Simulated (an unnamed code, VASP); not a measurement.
## BN: VASP beside the unnamed code

One calculation is typed for both programs; each brings its own data sets. How far apart do they land? The cell is taken from a series of runs on this material, whose earlier steps may have relaxed, scaled, displaced or heated it; both programs get it as it stands.

Main program and level: unnamed code; plane waves, with VASP 6.6.1 beside it; PBEsol with D3(BJ).

## 1. The starting structure

It takes space group P6_3/mmc (No. 194, hexagonal). Conventional cell: a = 2.498 Å, b = 2.498 Å, c = 6.292 Å, α = 90.00°, β = 90.00°, γ = 120.00°. B has 3 N at 1.44 Å nearest. Nearest to N lie 3 B at 1.44 Å. Farther neighbours and most contacts between anions are not listed.

## 2. The unnamed code: zone-centre phonons, PBEsol with D3(BJ), pair 1

The unnamed code runs on its PAW soft_1 files.

Second derivatives magnify differences that forces hide, and they need a tight electronic threshold.

File input.yaml:

```yaml
crystal:
  lattice:
    - [2.4983759131, 0.0, 0.0]
    - [-1.2491879565, 2.1636570089, 0.0]
    - [0.0, 0.0, 6.2920236745]
  atoms:
    - { symbol: B, position: [0.3333333333, 0.6666666667, 0.25] }
    - { symbol: B, position: [0.6666666667, 0.3333333333, 0.75] }
    - { symbol: "N", position: [0.3333333333, 0.6666666667, 0.75] }
    - { symbol: "N", position: [0.6666666667, 0.3333333333, 0.25] }
kpoints:
  mp_grid: { grid: [12, 12, 4] }
hamiltonian:
  xc: pbesol
  dispersion: d3bj
  pseudopotentials: { kind: paw, paw: { folder: soft_1 }, xc_functional: pbe }
scf:
  occupations: { method: fixed }
output:
  eigenvalues: true
phonons:
  method: dfpt
  dielectric: true
  rigid_motions: translations
```

Launch:

```bash
$ dft run input.yaml --threads 4 --pin off --max-ram 16384MiB --backend cpu --events-out ev --progress --plain --runs-dir out
```

Numbers of over 12 decimals in the logs are rounded to 6 here.

The log of the run:

```text
Engine: dft, aarch64-unknown-linux-gnu
Pseudopotentials: kind: paw
Pseudopotential: B, paw, valence charge 3, recommended cutoff 420 eV (normal), soft_1/B.paw
Pseudopotential: N, paw, valence charge 5, recommended cutoff 420 eV (normal), soft_1/N.paw
Functional definition: PBEsol
  exchange = pbesol_x
  correlation = pbesol_c
Crystal: 4 atoms, lattice volume = 34.012 Å³
Basis set: ecut = 420 eV, 663 PW (Γ), exchange–correlation on 36×36×96 points (8 copies of the dense FFT grid, shifted against one another)
Bands: 12, of which v1, the nominal top of the filled ones, is band 8 counted from 1 (7 counted from 0)
Symmetry: 24 space group operations
k-points: 164 of 576 (irreducible under 2 space group operations, time reversal used)
Non-local potential: B, projectors of the file, l = 0: 2, l = 1: 2, l = 2: 1
Non-local potential: N, projectors of the file, l = 0: 2, l = 1: 2, l = 2: 1
PAW form: soft (Blöchl's): semilocal exchange-correlation on the pseudo side does not see the compensation charge
PAW frozen core: B, regenerated for the run's functional, and the local potential with it (the file was generated under x = pbe(κ = 0.804, μ = 0.219515), c = pbe(β = 0.066725))
PAW frozen core: N, regenerated for the run's functional, and the local potential with it (the file was generated under x = pbe(κ = 0.804, μ = 0.219515), c = pbe(β = 0.066725))
PAW one-centre angular grid: B, 110 points (default); XC on 64 Gauss nodes
PAW one-centre angular grid: N, 110 points (default); XC on 64 Gauss nodes
Initial density: superposition of atomic densities (chi_scale 0.1, normalization cell, long waves kept (reshape's long-wave potential 0.01 eV rms))
Initial wavefunctions: pseudopotential atomic-orbital guess
Functional: x = pbesol(κ = 0.804, μ = 0.123457), c = pbesol(β = 0.046)
SCF iter   1: F=—  HF=-1070.477938 eV  |F-HF|=—  |Δ(HF+E_count)|=         —  Δρ=1.46e-1  dr2=6.98e0  ethr=3.10e-3  ⟨swp⟩=5.0  Hψ=10369  notcnv=0  defer=209
preconditioner: auto → none  [insulator: Δε(μ)=5.591 eV  Ē_g=17.049 eV  n_scr=4 (ndim 8)  ℏωp=25.5 eV  f_vac=0.000  ε∞_Penn≈3.2]
SCF iter   2: F=—  HF=-1068.217448 eV  |F-HF|=—  |Δ(HF+E_count)|=    2.26e0  Δρ=6.84e-2  dr2=8.40e-1  ethr=3.10e-3  ⟨swp⟩=3.0  Hψ=5560  notcnv=0  defer=293
SCF iter   3: F=—  HF=-1067.989898 eV  |F-HF|=—  |Δ(HF+E_count)|=   2.28e-1  Δρ=2.27e-2  dr2=9.64e-2  ethr=3.10e-3  ⟨swp⟩=2.5  Hψ=4244  notcnv=0  defer=313
SCF iter   4: F=—  HF=-1067.974987 eV  |F-HF|=—  |Δ(HF+E_count)|=   1.49e-2  Δρ=8.97e-3  dr2=1.56e-2  ethr=6.02e-4  ⟨swp⟩=1.6  Hψ=2551  notcnv=0  defer=314
SCF iter   5: F=—  HF=-1067.972748 eV  |F-HF|=—  |Δ(HF+E_count)|=   2.24e-3  Δρ=1.46e-3  dr2=3.85e-4  ethr=9.74e-5  ⟨swp⟩=3.0  Hψ=3610  notcnv=0  defer=328
SCF iter   6: F=—  HF=-1067.972755 eV  |F-HF|=—  |Δ(HF+E_count)|=   7.09e-6  Δρ=1.94e-4  dr2=7.59e-6  ethr=2.41e-6  ⟨swp⟩=2.0  Hψ=3244  notcnv=0  defer=322
SCF iter   7: F=—  HF=-1067.972754 eV  |F-HF|=—  |Δ(HF+E_count)|=   8.68e-7  Δρ=9.19e-6  dr2=2.32e-8  ethr=4.75e-8  ⟨swp⟩=2.6  Hψ=3346  notcnv=0  defer=19
SCF iter   8: F=—  HF=-1067.972754 eV  |F-HF|=—  |Δ(HF+E_count)|=   2.76e-7  Δρ=2.65e-7  dr2=1.80e-11  ethr=1.00e-12  ⟨swp⟩=6.6  Hψ=14184  notcnv=0
SCF iter   9: F=-1067.972754 eV  HF=-1067.972754 eV  |F-HF|=6.82e-13  |Δ(HF+E_count)|=  9.09e-12  Δρ=2.93e-8  dr2=1.63e-13  ethr=1.00e-12  ⟨swp⟩=4.1  Hψ=8451  notcnv=0
SCF 1 converged in 9 iterations: F = -1067.972754 eV  dr2 = 1.63e-13
  greatest PAW one-centre occupation: 0.799 electrons in one spin orbital (limit 2), on the N atom at site 3 (counted from 0), in its partial waves of l = 0
DFPT response loops at Γ: preconditioner auto → Resta (q_TF=auto, 2.406 Å⁻¹)  ε∞=3.8 (no band partly filled); β = 1.00, the filter's whole step (`scf.mixing.beta` (0.50) is not read by the response loops at its default; to damp them type it under 1.00, their step now; it binds the ground state too); Broyden in place of MSR1
SCF converged after 9 iterations
Free energy (F): -1067.972754 eV
Harris-Foulkes:  -1067.972754 eV  (|F-HF|=6.82e-13)
Internal energy: -1067.972754 eV  (E = F + TS)
E sigma→0 (E₀):  -1067.972754 eV
Fermi energy:    5.328520 eV
--- Per-component energies (eV) ---
  E_band       = -29.529748
  E_kinetic    = 362.631885
  E_local      = -606.367916  (includes V_loc(G=0)·N_el)
  E_nonlocal   = 86.762934
  E_hartree    = 200.667731
  E_xc         = -182.383053
  E_vxc        = -226.003088  (∫ρ·V_xc dr)
  E_paw        = -398.366957  (= ΣΔE_a)
  E_vpaw       = -47.890722  (= ΣTr[D̂ρ^β])
  E_aug_tail   = 0.001700  (compensation charges beyond the density's cutoff)
  E_ewald      = -530.576421
  E_disp       = -0.428279  (pairwise vdW)
  E_core_change = 0.085619  (= ΣΔE_core)
  E_smearing   = -0.000000  (= −TS)
  E_closure    = -0.000000  (closes the sum)
  Σ components = -1067.972754   (vs F -1067.972754, Δ=0.00e0)
--- Band table (eV; the first three rows and the last of 164) ---
  k-point 0: bands = [... 4 lower, 3.9730, 3.9730, 4.0369, 4.0369, 10.7094, 16.1233, 16.8232, 16.8232]
  k-point 1: bands = [... 4 lower, 3.9824, 3.9824, 4.0273, 4.0273, 11.5428, 15.2866, 16.8504, 16.8504]
  k-point 2: bands = [... 4 lower, 4.0047, 4.0047, 4.0047, 4.0047, 13.4237, 13.4237, 16.9176, 16.9176]
  k-point 163: bands = [... 4 lower, -0.5918, -0.5918, 4.1130, 4.1130, 10.9294, 10.9294, 17.4636, 17.4636]
--- Phonons (Γ-DFPT): 4 representative perturbations + reference, on 164 of 576 k-points (Σ response iterations 12) ---
  k mesh reduced under 2 symmetry operations, with k and −k counted as one. Each operation leaves every solved perturbation unchanged. A smaller set is not considered because the run solves the response to a homogeneous field
  ASR residual: 1.324e-5 → 0.000e0 eV/Å²; symmetrization residual: 9.143e-7 eV/Å²
  pairwise dispersion correction: d3bj (s6 = 1.0, s8 = 2.9491, a1 = 0.4466, a2_bohr = 6.1742), with the weights of each atom's references fixed at the reference crystal's, and the forces and stress that the weights' published response gives there kept as a pressure on the atom's counted neighbours (hamiltonian.dispersion)
  ASR residual per site (eV/Å²): 5.72e-6 5.72e-6 1.32e-5 1.32e-5
  Γ frequencies (cm⁻¹): 0.00 0.00 0.00 59.50 59.50 145.38 722.48 788.92 1373.40 1373.40 1373.71 1373.71
  ε∞ (high-frequency dielectric tensor):
        4.982825    -0.000000     0.000000
       -0.000000     4.982825     0.000000
        0.000000     0.000000     3.033879
  ε⁰ (static dielectric tensor: ions relaxed, cell fixed):
        6.836294    -0.000000     0.000000
       -0.000000     6.836294    -0.000000
        0.000000    -0.000000     3.734540
  ε⁰ − ε∞ (ionic part):
        1.853470    -0.000000     0.000000
       -0.000000     1.853470    -0.000000
        0.000000    -0.000000     0.700661
  softest optical mode at Γ: 59.50 cm⁻¹; the repairs (sum rule, projections) moved no ω² at Γ by more than (0.73 cm⁻¹)²
  Born effective charges Z* (e; rows j = field, columns β = displacement):
    site 0:
         2.71514   -0.00000    0.00000
        -0.00000    2.71514    0.00000
         0.00000    0.00000    0.87818
    site 1:
         2.71514   -0.00000    0.00000
        -0.00000    2.71514    0.00000
         0.00000    0.00000    0.87818
    site 2:
        -2.71514    0.00000    0.00000
         0.00000   -2.71514    0.00000
         0.00000    0.00000   -0.87818
    site 3:
        -2.71514    0.00000    0.00000
         0.00000   -2.71514    0.00000
         0.00000    0.00000   -0.87818
  Z* charge neutrality: 6.911e-6 e pre-enforcement
  k-mesh period / interband length: 25.2 Å / 1.19 Å = 21.20 at k = (0.0000, 0.0000, 0.0000), direct gap 6.672 eV — 14 or more, which is no proof of convergence
  optical modes at Γ without the LO–TO term, one row a degenerate level:
      ω (cm⁻¹)  modes    IR ((D/Å)²/amu)
         59.50      2             0.0000
        145.38      1             0.0000
        722.48      1             5.8323
[...]
optical modes at Γ + LO–TO along q̂ = [1.0000, 0.0000, 0.0000]:
      ω (cm⁻¹)  modes    IR ((D/Å)²/amu)
[...]
optical modes at Γ + LO–TO along q̂ = [0.0000, 1.0000, 0.0000]:
      ω (cm⁻¹)  modes    IR ((D/Å)²/amu)
[...]
1373.71      2             0.0000
       1608.68      1            55.7515
  optical modes at Γ + LO–TO along q̂ = [0.0000, 0.0000, 1.0000]:
      ω (cm⁻¹)  modes    IR ((D/Å)²/amu)
         59.50      2             0.0000
        145.38      1             0.0000
        788.92      1             0.0000
        801.58      1             5.8323
       1373.40      2           111.5029
       1373.71      2             0.0000
```

Run time: 11 s. Hardware: 4 threads of Arm Neoverse V2, shared host; peak memory 0.54 GiB.

(Continued in part 2 of 3.)

[Lines on the potential files, build, host, timing and source positions are cut from VASP's logs without a mark.]

[Logs are printed without paths, hosts, clocks, repeated set-up lines and the standing remarks that a program may print on its own settings, such as how far it seeks lower states.]

[Hosts, paths, dates, database ids (printed as entryN), source tags and the programs' standing remarks are cut or masked in the printed files.]

[VASP runs that did not converge can be left out without a line of their own.]
